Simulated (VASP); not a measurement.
# BaTiO3 in VASP: a series of runs, part 2 of 2

VASP 6.6.1. The steps go on from the part before.

## 3. Single point, r2SCAN

This run uses another cell than the first one, of 12.66 Å³/atom, 1.005 times its volume.

Contents of POSCAR:

```
BaTiO3
1.0
    3.9554497689      0.0000000000      0.0000000000
    0.0000000000      3.9554497689      0.0000000000
    0.0000000000      0.0000000000      4.0446412393
Ba Ti O
1 1 3
Direct
    0.0000000000      0.0000000000     -0.0019710101
    0.5000000000      0.5000000000      0.4827868088
    0.5000000000      0.5000000000      0.0278369826
    0.5000000000      0.0000000000      0.5171736093
    0.0000000000      0.5000000000      0.5171736093
```

Contents of INCAR.step1:

```
PREC     = Accurate       # precision mode
ENCUT    = 520            # plane-wave cutoff, eV
ISMEAR   = 0              # smearing method
SIGMA    = 0.01           # smearing width, eV
LREAL    = False          # projectors in reciprocal space
LASPH    = True           # aspherical terms in the spheres
NELM     = 60             # most SCF steps
NBANDS   = 28             # bands
GGA      = PE             # functional
ALGO     = Normal         # electronic algorithm
EDIFF    = 1E-4           # SCF threshold, eV
LWAVE    = True           # write WAVECAR
LCHARG   = False          # write CHGCAR
```

Contents of INCAR.step2:

```
PREC     = Accurate       # precision mode
ENCUT    = 520            # plane-wave cutoff, eV
EDIFF    = 1E-7           # SCF threshold, eV
ISMEAR   = 0              # smearing method
SIGMA    = 0.01           # smearing width, eV
LREAL    = False          # projectors in reciprocal space
LASPH    = True           # aspherical terms in the spheres
NELM     = 60             # most SCF steps
ALGO     = Normal         # electronic algorithm
ISIF     = 2              # what is computed and relaxed
LWAVE    = False          # write WAVECAR
LCHARG   = True           # write CHGCAR
METAGGA  = R2SCAN         # meta-GGA
LMIXTAU  = True         
LELF     = True           # ELF
LVHAR    = True         
NBANDS   = 28             # bands
ISTART   = 1
```

Contents of KPOINTS:

```
Automatic mesh
0
Gamma
  6 6 6
```

Potentials or basis: VASP PAW PBE potentials, release 64 (Ba_sv, Ti_sv, O).

Launch:

```console
$ cat potpaw_PBE.64/Ba_sv/POTCAR potpaw_PBE.64/Ti_sv/POTCAR potpaw_PBE.64/O/POTCAR > POTCAR
$ cp INCAR.step1 INCAR
$ mpirun -np 1 vasp_std > vasp.out
$ cp INCAR.step2 INCAR
$ mpirun -np 1 vasp_std > vasp.out
```

OUTCAR:

```text
PREC = Accurate
   ENCUT = 520
   EDIFF = 1E-7
   ISMEAR = 0
   LREAL = False
   LASPH = True
   NELM = 60
   ISIF = 2
   METAGGA = R2SCAN
   ISTART = 1

 ion  position               nearest neighbor table
   1  0.000  0.000  0.998-   4 2.77   5 2.77   5 2.77   4 2.77   3 2.80   3 2.80   3 2.80   3 2.80
                             4 2.88   5 2.88   5 2.88   4 2.88   2 3.42   2 3.42   2 3.42   2 3.42
   2  0.500  0.500  0.483-   3 1.84   4 1.98   5 1.98   4 1.98   5 1.98   3 2.20   1 3.42   1 3.42
                             1 3.42   1 3.42   1 3.49   1 3.49   1 3.49   1 3.49
   3  0.500  0.500  0.028-   2 1.84   2 2.20   1 2.80   1 2.80   1 2.80   1 2.80
   4  0.500  0.000  0.517-   2 1.98   2 1.98   1 2.77   1 2.77   1 2.88   1 2.88
   5  0.000  0.500  0.517-   2 1.98   2 1.98   1 2.77   1 2.77   1 2.88   1 2.88

  LATTYP: Found a simple tetragonal cell.
 ALAT       =     3.9554497689
 C/A-ratio  =     1.0225490085

  Lattice vectors:

 A1 = (   3.9554497689,   0.0000000000,   0.0000000000)
 A2 = (   0.0000000000,   3.9554497689,   0.0000000000)
 A3 = (   0.0000000000,   0.0000000000,   4.0446412393)

Analysis of symmetry for initial positions (statically):
=====================================================================
 Subroutine PRICEL returns:
 Original cell was already a primitive cell.

 Routine SETGRP: Setting up the symmetry group for a
 simple tetragonal supercell.

 Subroutine GETGRP returns: Found  8 space group operations
 (whereof  8 operations were pure point group operations)
 out of a pool of 16 trial point group operations.

The static configuration has the point symmetry C_4v.

Analysis of symmetry for dynamics (positions and initial velocities):
=====================================================================
 Subroutine PRICEL returns:
 Original cell was already a primitive cell.

 Routine SETGRP: Setting up the symmetry group for a
 simple tetragonal supercell.

[... 125 lines left out ...]
   ISMEAR =     0;   SIGMA  =   0.01  broadening in eV -4-tet -1-fermi 0-gaus
   EFERMI_NEDOS =   21; number of points for ismear=-14 and -15
   IALGO  =     38    algorithm
   IMIX   =      4    mixing-type and parameters
     AMIX     =   0.40;   BMIX     =  1.00
     AMIX_MAG =   1.60;   BMIX_MAG =  1.00
  volume/ion in A,a.u.               =      12.66        85.41
  Fermi-wavevector in a.u.,A,eV,Ry     =   1.404982  2.655032 26.857571  1.973976
  Thomas-Fermi vector in A             =   2.527489
   LORBIT       =      0    0 simple, 1 ext, 2 COOP (PROOUT), +10 PAW based schemes
   METAGGA = R2SCAN    functional components
   LHFCALC =     F    Hartree Fock is set to
   AEXX    =    0.0000 exact exchange contribution
   IVDW    =     0    specifies the selected vdW correction
   LEPSILON=     F    determine dielectric tensor
   LRPA    =     F    only Hartree local field effects (RPA)
 non-spin polarized calculation
 Gauss-broadening in eV      SIGMA  =   0.01
  energy-cutoff  :      520.00
  volume of cell :       63.28
 maximum number of plane-waves:      1743
 NGX is ok and might be reduce to    30
   NGX = 15   NGY = 15   NGZ = 15

 number of electron      39.9999988 magnetization

 Free energy of the ion-electron system (eV)
  ---------------------------------------------------
  ext. energy  EPLUGINS =         0.00000000
  ---------------------------------------------------
  free energy    TOTEN  =       -74.22822074 eV

  energy without entropy =      -74.22822074  energy(sigma->0) =      -74.22822074

 E-fermi :   3.8648     XC(G=0): -11.9827

 val. band max:        3.7369553913   @ k =   0.5000   0.5000   0.5000
 cond. band min:       5.9726957536   @ k =   0.0000   0.0000   0.0000
 fundamental gap:      2.2357403623
 Fermi energy:         3.8647557873

 k-point     1 :       0.0000    0.0000    0.0000
  band No.  band energies     occupation
      1     -54.9927      2.00000
      2     -30.2372      2.00000
      3     -30.1611      2.00000
      4     -30.1611      2.00000
      5     -21.8373      2.00000
      6     -14.2542      2.00000
[... 733 lines left out ...]
     27      12.5541      0.00000
     28      13.8554      0.00000

 [... further k-points ...]
[... 5 lines left out ...]
  --------------------------------------------------------------------------------------
  -------------------------------------------------------------------------------------
  Total        2.1483493      2.1483493      2.1128649      0.0000000      0.0000000      0.0000000
  in kB       54.3930898     54.3930898     53.4946760      0.0000000      0.0000000      0.0000000
  external PRESSURE =      54.0936185 kB  Pullay stress =       0.0000000 kB

 VOLUME and BASIS-vectors are now :
 -----------------------------------------------------------------------------
  energy-cutoff  :      520.00
  volume of cell :       63.28
      direct lattice vectors                 reciprocal lattice vectors
     3.955449769  0.000000000  0.000000000     0.252815750  0.000000000  0.000000000
     0.000000000  3.955449769  0.000000000     0.000000000  0.252815750  0.000000000
     0.000000000  0.000000000  4.044641239     0.000000000  0.000000000  0.247240717

 POSITION                                       TOTAL-FORCE (eV/Angst)
 -----------------------------------------------------------------------------------
      0.00000      0.00000      4.03667        -0.000000     -0.000000      0.064973
      1.97772      1.97772      1.95270        -0.000000      0.000000      0.140325
      1.97772      1.97772      0.11259        -0.000000      0.000000     -0.103656
      1.97772      0.00000      2.09178        -0.000000     -0.000000     -0.050821
      0.00000      1.97772      2.09178         0.000000     -0.000000     -0.050821
 -----------------------------------------------------------------------------------
    total drift:                                0.000000      0.000000     -0.004037

  FREE ENERGIE OF THE ION-ELECTRON SYSTEM (eV)
  ---------------------------------------------------
  free  energy   TOTEN  =       -74.2282207389 eV

  energy  without entropy=      -74.2282207389  energy(sigma->0) =      -74.22822074
```

OUTCAR.step1:

```text
PREC = Accurate
   ENCUT = 520
   ISMEAR = 0
   LREAL = False
   LASPH = True
[... 979 lines left out ...]
      1.97772      1.97772      1.95270        -0.000000      0.000000      0.101775
      1.97772      1.97772      0.11259        -0.000000     -0.000000     -0.138253
      1.97772      0.00000      2.09178        -0.000000     -0.000000     -0.009015
      0.00000      1.97772      2.09178         0.000000     -0.000000     -0.009015
 -----------------------------------------------------------------------------------
    total drift:                                0.000000      0.000000     -0.004181

  FREE ENERGIE OF THE ION-ELECTRON SYSTEM (eV)
  ---------------------------------------------------
  free  energy   TOTEN  =       -39.9477536858 eV

  energy  without entropy=      -39.9477536858  energy(sigma->0) =      -39.94775369
```

Wall time 5 min (1 thread of Intel Xeon 6975P-C (Granite Rapids), shared host); peak memory 0.21 GiB.

What came out:

```yaml
Free_energy: -74.2282 eV
Pressure: 5.4 GPa
Largest_force: 0.140 eV/Å
Band_gap_on_the_k_mesh: 2.24 eV, indirect (least direct gap 2.65 eV)
```

Forces in eV/Å, atoms in the order of the input:
```
Ba   0.000  0.000  0.065
Ti   0.000  0.000  0.140
O    0.000  0.000 -0.104
O    0.000  0.000 -0.051
O    0.000  0.000 -0.051
```

Caveat: the PAW data sets were made with another functional, which shifts forces and pressure a little; spin-orbit coupling is left out, which moves the levels of the heavy elements. A k mesh can miss the band edges.

## 4. Relaxation of the atoms, PBEsol (strain xx of -0.005)

Contents of INCAR:

```
PREC = Accurate
ENCUT = 520
EDIFF = 1E-6
ISMEAR = 0
SIGMA = 0.01
LREAL = F
LASPH = T
NELM = 60
ALGO = Normal
ISIF = 2
LWAVE = F
LCHARG = F
GGA = PS
IBRION = 2
NSW = 50
EDIFFG = -0.002
```

Contents of KPOINTS:

```
regular mesh
0
Gamma
  6 6 4
```

Edit POSCAR of step 3 so:

```diff
@@ -2,3 +2,3 @@
 1.0
-    3.9554497689      0.0000000000      0.0000000000
+    3.9356725201      0.0000000000      0.0000000000
     0.0000000000      3.9554497689      0.0000000000
```

Potentials or basis: VASP PAW PBE potentials, release 64 (Ba_sv, Ti_sv, O).

Launch:

```console
$ cat potpaw_PBE.64/Ba_sv/POTCAR potpaw_PBE.64/Ti_sv/POTCAR potpaw_PBE.64/O/POTCAR > POTCAR
$ mpirun -np 1 vasp_std > vasp.out
```

OUTCAR:

```text
PREC = Accurate
   ENCUT = 520
   EDIFF = 1E-6
   ISMEAR = 0
   LREAL = F
   LASPH = T
   NELM = 60
   ISIF = 2
   GGA = PS
   IBRION = 2
   NSW = 50
   EDIFFG = -0.002

 ion  position               nearest neighbor table
   1  0.000  0.000  0.998-   4 2.77   4 2.77   5 2.77   5 2.77   3 2.79   3 2.79   3 2.79   3 2.79
                             4 2.88   4 2.88   5 2.88   5 2.88   2 3.41   2 3.41   2 3.41   2 3.41
   2  0.500  0.500  0.483-   3 1.84   5 1.97   5 1.97   4 1.98   4 1.98   3 2.20   1 3.41   1 3.41
                             1 3.41   1 3.41   1 3.48   1 3.48   1 3.48   1 3.48
   3  0.500  0.500  0.028-   2 1.84   2 2.20   1 2.79   1 2.79   1 2.79   1 2.79
   4  0.500  0.000  0.517-   2 1.98   2 1.98   1 2.77   1 2.77   1 2.88   1 2.88
   5  0.000  0.500  0.517-   2 1.97   2 1.97   1 2.77   1 2.77   1 2.88   1 2.88

  LATTYP: Found a simple orthorhombic cell.
 ALAT       =     3.9356725201
 B/A-ratio  =     1.0050251256
 C/A-ratio  =     1.0276874457

  Lattice vectors:

 A1 = (   3.9356725201,   0.0000000000,   0.0000000000)
 A2 = (   0.0000000000,   3.9554497689,   0.0000000000)
 A3 = (   0.0000000000,   0.0000000000,   4.0446412393)

Analysis of symmetry for initial positions (statically):
=====================================================================
 Subroutine PRICEL returns:
 Original cell was already a primitive cell.

 Routine SETGRP: Setting up the symmetry group for a
 simple orthorhombic supercell.

 Subroutine GETGRP returns: Found  4 space group operations
 (whereof  4 operations were pure point group operations)
 out of a pool of  8 trial point group operations.

The static configuration has the point symmetry C_2v.

Analysis of symmetry for dynamics (positions and initial velocities):
=====================================================================
 Subroutine PRICEL returns:
 Original cell was already a primitive cell.

 Routine SETGRP: Setting up the symmetry group for a
 simple orthorhombic supercell.

 Subroutine GETGRP returns: Found  4 space group operations
 (whereof  4 operations were pure point group operations)
[... 132 lines left out ...]
   LORBIT       =      0    0 simple, 1 ext, 2 COOP (PROOUT), +10 PAW based schemes
   GGA     = PS    functional components
   LHFCALC =     F    Hartree Fock is set to
   AEXX    =    0.0000 exact exchange contribution
   IVDW    =     0    specifies the selected vdW correction
   LEPSILON=     F    determine dielectric tensor
   LRPA    =     F    only Hartree local field effects (RPA)
 conjugate gradient relaxation of ions
 non-spin polarized calculation
 Gauss-broadening in eV      SIGMA  =   0.01
  energy-cutoff  :      520.00
  volume of cell :       62.96
 maximum number of plane-waves:      1727
 NGX is ok and might be reduce to    30
   NGX = 15   NGY = 15   NGZ = 15

--------------------------------------- Ionic step        1  -------------------------------------------

 number of electron      39.9999991 magnetization

 Free energy of the ion-electron system (eV)
  ---------------------------------------------------
  ext. energy  EPLUGINS =         0.00000000
  ---------------------------------------------------
  free energy    TOTEN  =       -41.98752511 eV

  energy without entropy =      -41.98752511  energy(sigma->0) =      -41.98752511

------------------------ aborting loop because EDIFF is reached ----------------------------------------

  FORCE on cell =-STRESS in cart. coord.  units (eV):
  Direction    XX          YY          ZZ          XY          YZ          ZX
  --------------------------------------------------------------------------------------
  -------------------------------------------------------------------------------------
  Total        1.3948870      0.9736446      1.0113572      0.0000000      0.0000000      0.0000000
  in kB       35.4939855     24.7751439     25.7347705      0.0000000      0.0000000      0.0000000
  external PRESSURE =      28.6679666 kB  Pullay stress =       0.0000000 kB
[... 299 lines left out ...]
--------------------------------------- Ionic step        9  -------------------------------------------

 number of electron      39.9999992 magnetization

 Free energy of the ion-electron system (eV)
  ---------------------------------------------------
  ext. energy  EPLUGINS =         0.00000000
  ---------------------------------------------------
  free energy    TOTEN  =       -41.98794648 eV

  energy without entropy =      -41.98794648  energy(sigma->0) =      -41.98794648

 E-fermi :   4.0708     XC(G=0): -11.6038

 val. band max:        3.9336849976   @ k =   0.5000   0.5000   0.5000
 cond. band min:       5.7148945507   @ k =   0.0000   0.0000   0.0000
 fundamental gap:      1.7812095530
 Fermi energy:         4.0707775699

 k-point     1 :       0.0000    0.0000    0.0000
  band No.  band energies     occupation
      1     -52.3014      2.00000
      2     -28.7029      2.00000
      3     -28.6422      2.00000
      4     -28.6387      2.00000
      5     -20.9139      2.00000
      6     -13.0210      2.00000
[... 637 lines left out ...]
     23       7.7704      0.00000
     24       9.5195      0.00000

 [... further k-points ...]
[... 5 lines left out ...]
  --------------------------------------------------------------------------------------
  -------------------------------------------------------------------------------------
  Total        1.3719493      0.9684157      0.8131760      0.0000000      0.0000000      0.0000000
  in kB       34.9103173     24.6420915     20.6918964      0.0000000      0.0000000      0.0000000
  external PRESSURE =      26.7481017 kB  Pullay stress =       0.0000000 kB
[... 20 lines left out ...]
  FREE ENERGIE OF THE ION-ELECTRON SYSTEM (eV)
  ---------------------------------------------------
  free  energy   TOTEN  =       -41.9879464786 eV

  energy  without entropy=      -41.9879464786  energy(sigma->0) =      -41.98794648

 reached required accuracy - stopping structural energy minimisation
```

OSZICAR:

```text
N       E                     dE             d eps       ncg     rms          rms(c)
DAV:   1     0.453803248942E+03    0.45380E+03   -0.21423E+04  2304   0.182E+03
DAV:   2    -0.168390607899E+01   -0.45549E+03   -0.44701E+03  2824   0.490E+02
[... 52 lines left out ...]
DAV:   2    -0.419879465069E+02   -0.93556E-06   -0.10967E-05  2768   0.227E-02    0.293E-03
DAV:   3    -0.419879464708E+02    0.36076E-07   -0.29095E-07  1200   0.421E-03
   8 F= -.41987946E+02 E0= -.41987946E+02  d E =-.883162E-06
       N       E                     dE             d eps       ncg     rms          rms(c)
DAV:   1    -0.419879462437E+02    0.26319E-06   -0.15408E-04  2304   0.813E-02    0.213E-03
DAV:   2    -0.419879464786E+02   -0.23495E-06   -0.28246E-06  2440   0.114E-02
   9 F= -.41987946E+02 E0= -.41987946E+02  d E =-.891006E-06
```

CONTCAR:

```text
BaTiO3
   1.00000000000000
     3.9356725200999998    0.0000000000000000    0.0000000000000000
     0.0000000000000000    3.9554497688999999    0.0000000000000000
     0.0000000000000000    0.0000000000000000    4.0446412392999997
  Ba              Ti              O
     1     1     3
Direct
     0.0000000000000000    0.0000000000000000    0.9997434299009990
     0.5000000000000000    0.5000000000000000    0.4837697392277643
     0.5000000000000000    0.5000000000000000    0.0266593366790709
     0.5000000000000000    0.0000000000000000    0.5158839438168387
     0.0000000000000000    0.5000000000000000    0.5169435502753316

  0.00000000E+00  0.00000000E+00  0.00000000E+00
  0.00000000E+00  0.00000000E+00  0.00000000E+00
  0.00000000E+00  0.00000000E+00  0.00000000E+00
  0.00000000E+00  0.00000000E+00  0.00000000E+00
  0.00000000E+00  0.00000000E+00  0.00000000E+00
```

It took 3.7 min on 1 thread of Intel Xeon 6975P-C (Granite Rapids), shared host; peak memory 0.22 GiB.

What came out:

- Free energy: -41.9879 eV
- Energy gained by relaxing: 0.1 meV/atom
- Ionic steps: 9
- Pressure after relaxing: 2.7 GPa
- Band gap on the k mesh: 1.78 eV, indirect (least direct gap 2.18 eV)

The path:
```csv
step,energy change (eV),largest force (eV/Å),pressure (GPa)
1,0.0000,0.0590,2.87
2,-0.0003,0.0312,2.76
3,-0.0003,0.0256,2.68
4,-0.0004,0.0120,2.67
5,-0.0004,0.0030,2.67
6,-0.0004,0.0036,2.68
7,-0.0004,0.0035,2.68
8,-0.0004,0.0021,2.67
9,-0.0004,0.0016,2.67
```

Final structure:
```
Ba Ti O
1.0
     3.93567    0.00000    0.00000
     0.00000    3.95545    0.00000
     0.00000    0.00000    4.04464
Ba Ti O
1 1 3
Direct
  0.00000 0.00000 0.99974
  0.50000 0.50000 0.48377
  0.50000 0.50000 0.02666
  0.50000 0.00000 0.51588
  0.00000 0.50000 0.51694
```

Caveat: the cell differs from its parent crystal (strain xx of -0.005); the PAW data sets were made with another functional, which shifts forces and pressure a little; spin-orbit coupling is left out, which moves the levels of the heavy elements.

## 5. Overview

| task | level | cell | k mesh | gap on the mesh (eV) | pressure (GPa) | largest force (eV/Å) |
| --- | --- | --- | --- | --- | --- | --- |
| single point | PBEsol | a = 3.936, b = 3.955, c = 4.045 Å, 5 atoms | 6 × 6 × 4 | 1.79 | 2.9 | 0.05 |
| single point | r2SCAN | a = 3.955, b = 3.955, c = 4.045 Å, 5 atoms | 6 × 6 × 6 | 2.24 | 5.4 | 0.14 |
| relaxation of the atoms | PBEsol | atoms relaxed from a = 3.936, b = 3.955, c = 4.045 Å, 5 atoms | 6 × 6 × 4 | 1.78 | 2.7 | - |

Alike in all rows: potentials or basis VASP PAW PBE potentials, release 64 (Ba_sv, Ti_sv, O); no spin polarisation; cutoff (eV) 520; smearing gaussian 0.01 eV.

Caveats: the PAW data sets were made with another functional, which shifts forces and pressure a little; spin-orbit coupling is left out, which moves the levels of the heavy elements.

Absolute energies hang on the potentials; compare differences alone.
